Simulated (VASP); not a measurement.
# LiCl, relaxation of the atoms: which settings are enough?

LiCl, P1 (no. 1), 8 atoms in the cell. PBE, relaxation of the atoms; PAW potentials Cl, Li_sv (PBE set). VASP 6.6.1.

Wanted: energy within 1 meV/atom; two shortest distances of each atom within 0.01 Å.

POSCAR:
```
LiCl
1.0
    5.1295400000      0.0000000000      0.0000000000
    0.0000000000      5.1295400000      0.0000000000
    0.0000000000      0.0000000000      5.1295400000
Cl Li
4 4
Direct
    0.5087120000      0.5056100000      0.5012070000
   -0.0135570000      0.0067410000      0.5027730000
   -0.0032080000      0.5023620000      0.0016680000
    0.5080170000     -0.0051030000      0.0041280000
   -0.0059030000     -0.0076880000     -0.0097670000
    0.5121330000      0.4950490000     -0.0072060000
    0.4934840000     -0.0089610000      0.4968540000
    0.0003220000      0.5119910000      0.5103420000
```

The series start from Force threshold EDIFFG (eV/Å): -0.02; Electronic threshold EDIFF (eV): 1e-6; Relaxation method: conjugate gradient, POTIM 0.5; Mixing and least electronic steps: default. Each series keeps the choices made before it, and each single choice may use up half of a tolerance.

## Force threshold EDIFFG (eV/Å)

| Force threshold EDIFFG (eV/Å) | Energy less reference (meV/atom) | Two shortest distances of each atom, largest deviation (Å) | SCF iterations | Time (s) |
|---|---|---|---|---|
| -0.1 | 1.0 | 0.047 | 27 | 28 |
| -0.05 | 0.3 | 0.025 | 47 | 49 |
| -0.03 | 0.1 | 0.026 | 61 | 62 |
| -0.02 | 0.1 | 0.018 | 67 | 69 |
| -0.01 | 0.0 | 0.008 | 73 | 79 |
| -0.005 | 0.0 | 0.000 | 93 | 99 |
| -0.002 (reference) | 0.0 | 0.000 | 93 | 100 |

Chosen: -0.005, the loosest value from which every tighter one stays within half of the tolerance.

## Electronic threshold EDIFF (eV)

| Electronic threshold EDIFF (eV) | Energy less reference (meV/atom) | Two shortest distances of each atom, largest deviation (Å) | Time (s) |
|---|---|---|---|
| 0.001 | 0.0 | 0.002 | 121 |
| 0.0001 | 0.0 | 0.001 | 105 |
| 1e-5 | 0.0 | 0.002 | 84 |
| 1e-6 | 0.0 | 0.001 | 99 |
| 1e-7 (reference) | 0.0 | 0.000 | 96 |

Chosen: 0.001.

Taking the looser value saves no time here.

## Relaxation method

| Relaxation method | Energy less reference (meV/atom) | Two shortest distances of each atom, largest deviation (Å) | Time (s) |
|---|---|---|---|
| conjugate gradient, POTIM 0.5 | 0.0 | 0.000 | 121 |
| conjugate gradient, POTIM 0.2 | 0.0 | 0.001 | 96 |
| conjugate gradient, POTIM 1.0 | 0.0 | 0.001 | 103 |
| quasi-Newton, POTIM 0.5 | 0.0 | 0.005 | 107 |
| quasi-Newton, POTIM 0.3, 10 steps kept | no result | no result | 492 |
| quasi-Newton, POTIM 0.5, at least 5 electronic steps | 0.0 | 0.001 | 109 |
| damped dynamics, POTIM 0.2, SMASS 0.4 | 0.0 | 0.002 | 136 |
| damped dynamics, POTIM 0.4, SMASS 0.8 | 0.0 | 0.002 | 133 |
| velocity quench, POTIM 0.1 | 0.0 | 0.000 | 62 |

Chosen: velocity quench, POTIM 0.1, the fastest of those that stay within half of the tolerance.

## Mixing and least electronic steps

| Mixing and least electronic steps | Energy less reference (meV/atom) | Two shortest distances of each atom, largest deviation (Å) | Time (s) |
|---|---|---|---|
| default | 0.0 | 0.000 | 62 |
| MAXMIX 40 | 0.0 | 0.002 | 64 |
| NELMIN 4 | 0.0 | 0.001 | 61 |
| NELMIN 4, MAXMIX 40 | 0.0 | 0.002 | 102 |
| ALGO Fast | no result | no result | 487 |

Chosen: default; no other choice that stays within half of the tolerance saves 30 % of the time.

## All choices together

| Input | Energy less reference (meV/atom) | Two shortest distances of each atom, largest deviation (Å) | Time (s) |
|---|---|---|---|
| program defaults (naive) | 0.1 | 0.016 | 48 |
| chosen settings | 0.0 | 0.002 | 62 |
| reference settings throughout | 0.0 | 0.000 | 130 |

The tolerance is met.

## The input

INCAR:
```
SYSTEM = LiCl
PREC = Normal
ENCUT = 600
EDIFF = 0.001
ISMEAR = 0
SIGMA = 0.05
LREAL = .False.
LASPH = .True.
NELM = 100
ALGO = Normal
LWAVE = .False.
LCHARG = .False.
IBRION = 3
NSW = 150
ISIF = 2
EDIFFG = -0.005
POTIM = 0.1
KPAR = 8
```

KPOINTS:
```
k-points
0
Gamma
  3 3 3
```

Commands:
```
cat potpaw_PBE.64/Cl/POTCAR potpaw_PBE.64/Li_sv/POTCAR > POTCAR
mpirun -np 8 vasp_std > vasp.out
```

Limits: the start was distorted on purpose (atoms moved at random), so the space group given is the start's and not the crystal's.

The chosen input took VASP 6.6.1 62 s on 8 cores (Intel Xeon Platinum 8259CL @ 2.50GHz (Skylake/Cascade Lake)), a shared host.

## An input that fails: ionic step far too long, with further changes

VASP's message: internal error in: us.F  at line: 1398 internal ERROR SETYLM_AUG: -61 -13 24576 0 -62 2046 -14 If you are not a developer, you should not encounter this problem. Please submit a bug report.

Changes against the starting input:
```
- NELM = 100
- IBRION = 2
- NSW = 150
- POTIM = 0.5
+ NELM = 60
+ IBRION = 3
+ NSW = 30
+ POTIM = 5.0
+ SMASS = 0.4
```
